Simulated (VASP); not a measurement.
# MoPt (P-6m2) in VASP: further runs

MoPt is run at these levels: PBEsol+D3(BJ), PBEsol; tasks: single point.

Everything below comes from runs of VASP 6.6.1. Logs are shortened: lines on timing, memory, paths and dates and some standing lists are left out, and cuts for length are marked.

**1. The cell of the first run**

It takes space group P-6m2 (No. 187, hexagonal). Conventional cell: a = 2.821 Å, b = 2.821 Å, c = 4.527 Å, α = 90.00°, β = 90.00°, γ = 120.00°. Within 3.7 Å of Mo (site symmetry -6m2) lie 6 Pt at 2.79 Å and 6 Mo at 2.82 Å. Within 3.7 Å of Pt (site symmetry -6m2) lie 6 Mo at 2.79 Å and 6 Pt at 2.82 Å.

**2. Single point, PBEsol+D3(BJ)**

INCAR

```
ALGO = Normal ; EDIFF = 1E-7
ENCUT = 520 ; GGA = PS
ISIF = 2 ; ISMEAR = -1
IVDW = 12 ; LASPH = T
LCHARG = T ; LELF = T
LREAL = F ; LVHAR = T
LWAVE = F ; NBANDS = 19
NELM = 80 ; PREC = Accurate
SIGMA = 0.01
```

KPOINTS

```
k-points
0
Gamma
  12 12 7
```

POSCAR

```
MoPt
1.0
    2.8214750000      0.0000000000      0.0000000000
   -1.4107375000      2.4434690261      0.0000000000
    0.0000000000      0.0000000000      4.5270880000
Mo Pt
1 1
Direct
    0.6666670000      0.3333330000      0.0000000000
    0.3333330000      0.6666670000      0.5000000000
```

Potentials or basis: VASP PAW PBE potentials, release 64 (Mo_sv, Pt).

Run with:

```bash
cat potpaw_PBE.64/Mo_sv/POTCAR potpaw_PBE.64/Pt/POTCAR > POTCAR
mpirun -np 1 vasp_std > vasp.out
```

OUTCAR:

```text
EDIFF = 1E-7
   ENCUT = 520
   GGA = PS
   ISIF = 2
   ISMEAR = -1
   IVDW = 12
   LASPH = T
   LREAL = F
   NELM = 80
   PREC = Accurate
 IVDW          = 12

 ion  position               nearest neighbor table
   1  0.667  0.333  0.000-   2 2.79   2 2.79   2 2.79   2 2.79   2 2.79   2 2.79
   2  0.333  0.667  0.500-   1 2.79   1 2.79   1 2.79   1 2.79   1 2.79   1 2.79

  LATTYP: Found a hexagonal cell.
 ALAT       =     2.8214750000
 C/A-ratio  =     1.6045111156

  Lattice vectors:

 A1 = (   2.8214750000,   0.0000000000,   0.0000000000)
 A2 = (  -1.4107375000,   2.4434690261,   0.0000000000)
 A3 = (   0.0000000000,   0.0000000000,   4.5270880000)

Analysis of symmetry for initial positions (statically):
=====================================================================
 Subroutine PRICEL returns:
 Original cell was already a primitive cell.

 Routine SETGRP: Setting up the symmetry group for a
 hexagonal supercell.

 Subroutine GETGRP returns: Found 12 space group operations
 (whereof 12 operations were pure point group operations)
 out of a pool of 24 trial point group operations.

The static configuration has the point symmetry D_3h.

Analysis of symmetry for dynamics (positions and initial velocities):
=====================================================================
 Subroutine PRICEL returns:
 Original cell was already a primitive cell.

 Routine SETGRP: Setting up the symmetry group for a
 hexagonal supercell.

 Subroutine GETGRP returns: Found 12 space group operations
 (whereof 12 operations were pure point group operations)
 out of a pool of 24 trial point group operations.

The dynamic configuration has the point symmetry D_3h.

 Subroutine INISYM returns: Found 12 space group operations
 (whereof 12 operations are pure point group operations),
 and found     1 'primitive' translations

----------------------------------------------------------------------------------------

                                     Primitive cell

  volume of cell :      31.2106

  direct lattice vectors                    reciprocal lattice vectors
     2.821475000  0.000000000  0.000000000     0.354424547  0.204627108  0.000000000
    -1.410737500  2.443469026  0.000000000     0.000000000  0.409254216  0.000000000
     0.000000000  0.000000000  4.527088000     0.000000000  0.000000000  0.220892547

  length of vectors
     2.821475000  2.821475000  4.527088000     0.409254216  0.409254216  0.220892547

  position of ions in fractional coordinates (direct lattice)
     0.666667000  0.333333000  0.000000000
     0.333333000  0.666667000  0.500000000

  ion indices of the primitive-cell ions
   primitive index   ion index
                 1           1
                 2           2

----------------------------------------------------------------------------------------

 KPOINTS: k-points

Automatic generation of k-mesh.
 Grid dimensions read from file:
 generate k-points for:   12   12    7

 Generating k-lattice:

  Cartesian coordinates                     Fractional coordinates (reciprocal lattice)
     0.029535379  0.017052259  0.000000000     0.083333333  0.000000000  0.000000000
     0.000000000  0.034104518  0.000000000     0.000000000  0.083333333  0.000000000
     0.000000000  0.000000000  0.031556078     0.000000000  0.000000000  0.142857143

  Length of vectors
     0.034104518  0.034104518  0.031556078

  Shift w.r.t. Gamma in fractional coordinates (k-lattice)
     0.000000000  0.000000000  0.000000000

 Subroutine IBZKPT returns following result:
 ===========================================

 Found     76 irreducible k-points:

 Following reciprocal coordinates:
            Coordinates               Weight
  0.000000  0.000000  0.000000      1.000000
  0.083333  0.000000  0.000000      6.000000
  0.166667  0.000000  0.000000      6.000000
  0.250000  0.000000  0.000000      6.000000
  0.333333  0.000000  0.000000      6.000000
  0.416667  0.000000  0.000000      6.000000
[... 16 lines left out ...]
  0.250000  0.000000  0.142857     12.000000
  0.333333  0.000000  0.142857     12.000000
 [... further k-points ...]
   k-points           NKPTS =     76   k-points in BZ     NKDIM =     76   number of bands    NBANDS=     19
   number of dos      NEDOS =    301   number of ions     NIONS =      2
   total plane-waves  NPLWV =  20736
   dimension x,y,z NGX =    24 NGY =   24 NGZ =   36
   dimension x,y,z NGXF=    48 NGYF=   48 NGZF=   72
   ions per type =               1   1
   NGX,Y,Z   is equivalent  to a cutoff of  14.14, 14.14, 13.22 a.u.
   NGXF,Y,Z  is equivalent  to a cutoff of  28.28, 28.28, 26.44 a.u.
 SYSTEM =  unknown system
   PREC   = accura    normal or accurate (medium, high low for compatibility)
   ISTART =      0    job   : 0-new  1-cont  2-samecut
   ICHARG =      2    charge: 1-file 2-atom 10-const
   ISPIN  =      1    spin polarized calculation?
   LNONCOLLINEAR =      F non collinear calculations
   LSORBIT =      F    spin-orbit coupling
   LASPH  =      T    aspherical Exc in radial PAW
   ENCUT  =  520.0 eV  38.22 Ry    6.18 a.u.   5.25  5.25  8.42*2*pi/ulx,y,z
   NELM   =     80;   NELMIN=  2; NELMDL= -5     # of ELM steps
   EDIFF  = 0.1E-06   stopping-criterion for ELM
   LREAL  =      F    real-space projection
   EDIFFG = 0.1E-05   stopping-criterion for IOM
   NSW    =      0    number of steps for IOM
   IBRION =     -1    ionic relax: 0-MD 1-quasi-New 2-CG
   NFREE  =      0    steps in history (QN), initial steepest desc. (CG)
   ISIF   =      2    stress and relaxation
   ISYM   =      2    0-nonsym 1-usesym 2-fastsym
   POTIM  = 0.5000    time-step for ionic-motion
   TEBEG  =    0.0;   TEEND  =   0.0 temperature during run
   PSTRESS=    0.0 pullay stress
   NELECT =      24.0000    total number of electrons
   NUPDOWN=      -1.0000    fix difference up-down
   EMIN   =  10.00;   EMAX   =-10.00  energy-range for DOS
   EFERMI =   0.00;   METHOD = LEGACY
   ISMEAR =    -1;   SIGMA  =   0.01  broadening in eV -4-tet -1-fermi 0-gaus
   EFERMI_NEDOS =   21; number of points for ismear=-14 and -15
   IALGO  =     38    algorithm
   IMIX   =      4    mixing-type and parameters
     AMIX     =   0.40;   BMIX     =  1.00
     AMIX_MAG =   1.60;   BMIX_MAG =  1.00
  volume/ion in A,a.u.               =      15.61       105.31
  Fermi-wavevector in a.u.,A,eV,Ry     =   1.499839  2.834284 30.606529  2.249516
  Thomas-Fermi vector in A             =   2.611417
   LORBIT       =      0    0 simple, 1 ext, 2 COOP (PROOUT), +10 PAW based schemes
   GGA     = PS    functional components
   LHFCALC =     F    Hartree Fock is set to
   AEXX    =    0.0000 exact exchange contribution
   IVDW    =    12    specifies the selected vdW correction
   LEPSILON=     F    determine dielectric tensor
   LRPA    =     F    only Hartree local field effects (RPA)
 non-spin polarized calculation
  energy-cutoff  :      520.00
  volume of cell :       31.21
 maximum number of plane-waves:       856
 NGX is ok and might be reduce to    24
   NGX = 11   NGY = 11   NGZ = 17

 number of electron      24.0000004 magnetization

 Free energy of the ion-electron system (eV)
  ---------------------------------------------------
  ext. energy  EPLUGINS =         0.00000000
  ---------------------------------------------------
  free energy    TOTEN  =       -19.06021654 eV

  energy without entropy =      -19.05966603  energy(sigma->0) =      -19.05994129

 E-fermi :  11.6645     XC(G=0): -13.4891

 val. band max:       11.6386250638   @ k =   0.3333   0.0833   0.4286
 cond. band min:      11.6810272229   @ k =   0.2500   0.0833   0.1429
 fundamental gap:      0.0424021591
 Fermi energy:        11.6645373553

 k-point     1 :       0.0000    0.0000    0.0000
  band No.  band energies     occupation
      1     -49.3745      2.00000
      2     -23.5871      2.00000
      3     -22.8580      2.00000
      4     -22.8580      2.00000
      5       2.4062      2.00000
      6       5.3390      2.00000
[... 11 lines left out ...]
     18      25.1562      0.00000
     19      27.2777      0.00000

 k-point     2 :       0.0833    0.0000    0.0000
  band No.  band energies     occupation
      1     -49.3644      2.00000
      2     -23.5775      2.00000
      3     -22.9297      2.00000
      4     -22.8742      2.00000
      5       2.6513      2.00000
      6       5.5098      2.00000
[... 11 lines left out ...]
     18      25.6215      0.00000
     19      27.5852      0.00000

 k-point     3 :       0.1667    0.0000    0.0000
  band No.  band energies     occupation
      1     -49.3365      2.00000
      2     -23.5510      2.00000
      3     -23.1226      2.00000
      4     -22.9183      2.00000
      5       3.3391      2.00000
      6       5.9132      2.00000
[... 11 lines left out ...]
     18      26.1850      0.00000
     19      27.9984      0.00000

 k-point     4 :       0.2500    0.0000    0.0000
  band No.  band energies     occupation
      1     -49.2982      2.00000
      2     -23.5146      2.00000
      3     -23.3798      2.00000
      4     -22.9779      2.00000
      5       4.2776      2.00000
      6       6.1644      2.00000
[... 11 lines left out ...]
     18      24.0040      0.00000
     19      26.8278      0.00000

 k-point     5 :       0.3333    0.0000    0.0000
  band No.  band energies     occupation
      1     -49.2596      2.00000
      2     -23.6303      2.00000
      3     -23.4779      2.00000
      4     -23.0369      2.00000
      5       4.9582      2.00000
      6       6.1791      2.00000
[... 11 lines left out ...]
     18      21.1457      0.00000
     19      24.9828      0.00000

 k-point     6 :       0.4167    0.0000    0.0000
  band No.  band energies     occupation
      1     -49.2311      2.00000
      2     -23.8097      2.00000
      3     -23.4508      2.00000
      4     -23.0797      2.00000
      5       5.0436      2.00000
      6       6.0973      2.00000
[... 11 lines left out ...]
     18      21.3590      0.00000
     19      23.4818      0.00000

 k-point     7 :       0.5000    0.0000    0.0000
  band No.  band energies     occupation
      1     -49.2207      2.00000
      2     -23.8746      2.00000
      3     -23.4408      2.00000
      4     -23.0953      2.00000
      5       5.0063      2.00000
      6       5.9332      2.00000
[... 11 lines left out ...]
     18      21.9196      0.00000
     19      22.8723      0.00000

 k-point     8 :       0.0833    0.0833    0.0000
  band No.  band energies     occupation
      1     -49.3454      2.00000
      2     -23.5594      2.00000
      3     -23.0581      2.00000
      4     -22.9082      2.00000
      5       3.1210      2.00000
      6       5.8078      2.00000
[... 256 lines left out ...]
 k-point    20 :       0.0000    0.0000    0.1429
  band No.  band energies     occupation
      1     -49.3742      2.00000
      2     -23.5919      2.00000
      3     -22.8581      2.00000
      4     -22.8581      2.00000
      5       2.5860      2.00000
      6       5.4186      2.00000
[... 11 lines left out ...]
     18      24.8130      0.00000
     19      27.4106      0.00000

 k-point    21 :       0.0833    0.0000    0.1429
  band No.  band energies     occupation
      1     -49.3641      2.00000
      2     -23.5819      2.00000
      3     -22.9296      2.00000
      4     -22.8743      2.00000
      5       2.8268      2.00000
      6       5.5906      2.00000
[... 11 lines left out ...]
     18      25.2717      0.00000
     19      27.7526      0.00000

 k-point    22 :       0.1667    0.0000    0.1429
  band No.  band energies     occupation
      1     -49.3363      2.00000
      2     -23.5545      2.00000
      3     -23.1223      2.00000
      4     -22.9184      2.00000
      5       3.4971      2.00000
      6       5.9937      2.00000
[... 11 lines left out ...]
     18      26.0616      0.00000
     19      27.5029      0.00000

 k-point    23 :       0.2500    0.0000    0.1429
  band No.  band energies     occupation
      1     -49.2981      2.00000
      2     -23.5168      2.00000
      3     -23.3791      2.00000
      4     -22.9781      2.00000
      5       4.3813      2.00000
      6       6.2328      2.00000
[... 11 lines left out ...]
     18      24.2738      0.00000
     19      26.9187      0.00000

 k-point    24 :       0.3333    0.0000    0.1429
  band No.  band energies     occupation
      1     -49.2595      2.00000
      2     -23.6294      2.00000
      3     -23.4786      2.00000
      4     -23.0372      2.00000
      5       4.9526      2.00000
      6       6.1120      2.00000
[... 11 lines left out ...]
     18      22.4641      0.00000
     19      25.4019      0.00000

 [... further k-points ...]

------------------------ aborting loop because EDIFF is reached ----------------------------------------

 Edisp (eV)   -1.42872

 E8    (eV) :    -0.9858

  FORCE on cell =-STRESS in cart. coord.  units (eV):
  Direction    XX          YY          ZZ          XY          YZ          ZX
  --------------------------------------------------------------------------------------
  -------------------------------------------------------------------------------------
  Total      -3.61512    -3.61512    -3.37537     0.00000    -0.00000     0.00000
  in kB    -185.57992  -185.57992  -173.27259     0.00000    -0.00000     0.00000
  external pressure =     -181.48 kB  Pullay stress =        0.00 kB

 VOLUME and BASIS-vectors are now :
 -----------------------------------------------------------------------------
  energy-cutoff  :      520.00
  volume of cell :       31.21
      direct lattice vectors                 reciprocal lattice vectors
     2.821475000  0.000000000  0.000000000     0.354424547  0.204627108  0.000000000
    -1.410737500  2.443469026  0.000000000     0.000000000  0.409254216  0.000000000
     0.000000000  0.000000000  4.527088000     0.000000000  0.000000000  0.220892547

 POSITION                                       TOTAL-FORCE (eV/Angst)
 -----------------------------------------------------------------------------------
      1.41074      0.81449      0.00000         0.000000      0.000000      0.000000
     -0.00000      1.62898      2.26354        -0.000000      0.000000      0.000000
 -----------------------------------------------------------------------------------
    total drift:                               -0.002116      0.001222      0.000000

  FREE ENERGIE OF THE ION-ELECTRON SYSTEM (eV)
  ---------------------------------------------------
  free  energy   TOTEN  =       -20.4889380836 eV

  energy  without entropy=      -20.4883875746  energy(sigma->0) =      -20.48866283
```

It took 51 s on 1 thread of AMD EPYC 7R13 (Zen 3), shared host; peak memory 0.17 GiB.

Results:

| Item | Value |
| --- | --- |
| Free energy | -20.4889 eV |
| Pressure | -18.1 GPa |
| Band gap on the k mesh | zero (bands 12 and 13 overlap by 1.64 eV) |
| Dispersion energy per atom | -0.714 eV |

Stress tensor (GPa, compression positive):
```
-18.56   0.00   0.00
  0.00 -18.56   0.00
  0.00   0.00 -17.33
```

Levels at points of the mesh, in eV from the Fermi level:
| k point | band 9 | band 10 | band 11 | band 12 | band 13 | band 14 | band 15 | band 16 |
| --- | --- | --- | --- | --- | --- | --- | --- | --- |
| (0.00, 0.00, 0.00) | -2.43 | -2.36 | -2.36 | -0.64 | -0.64 | 0.30 | 2.13 | 2.13 |
| (0.50, 0.00, 0.00) | -2.47 | -2.09 | -1.49 | -0.44 | 2.35 | 2.77 | 3.88 | 5.65 |

Caveat: three body term missing; the cell stands under tension; the PAW data sets were made with another functional, which shifts forces and pressure a little; spin-orbit coupling is left out, which moves the levels of the heavy elements.

**3. Single point, PBEsol**

INCAR

```
SYSTEM = MoPt
PREC = Accurate ; ENCUT = 520
EDIFF = 1E-7 ; ISMEAR = -1
SIGMA = 0.01 ; LREAL = .FALSE.
LASPH = .TRUE. ; NELM = 80
ALGO = Normal ; ISIF = 2
LWAVE = .FALSE. ; LCHARG = .FALSE.
GGA = PS ; NBANDS = 19
```

KPOINTS

```
regular mesh
0
G
  12 12 7
  0 0 0
```

POSCAR is that of step 2.

Potentials or basis: VASP PAW PBE potentials, release 64 (Mo_sv, Pt).

Run with:

```bash
cat potpaw_PBE.64/Mo_sv/POTCAR potpaw_PBE.64/Pt/POTCAR > POTCAR
mpirun -np 1 vasp_std > vasp.out
```

Run time: 58 s. Hardware: 1 thread of AMD EPYC 7R13 (Zen 3), shared host; peak memory 0.16 GiB.

The run converged. Its results:

* Free energy: -19.0602 eV
* Pressure: -10.7 GPa
* Band gap on the k mesh: zero (bands 12 and 13 overlap by 1.64 eV)

Stress tensor (GPa, compression positive):
```
-11.14   0.00   0.00
  0.00 -11.14   0.00
  0.00   0.00  -9.92
```

Levels at points of the mesh, in eV from the Fermi level:
```tsv
k point	band 8	band 9	band 10	band 11	band 12	band 13	band 14	band 15	band 16	band 17
(0.00, 0.00, 0.00)	-3.76	-2.43	-2.36	-2.36	-0.64	-0.64	0.30	2.13	2.13	8.34
(0.50, 0.00, 0.00)	-3.51	-2.47	-2.09	-1.49	-0.44	2.35	2.77	3.88	5.65	8.61
```

Caveat: the cell stands under tension; the PAW data sets were made with another functional, which shifts forces and pressure a little; spin-orbit coupling is left out, which moves the levels of the heavy elements.

(Continued in part 2 of 2.)
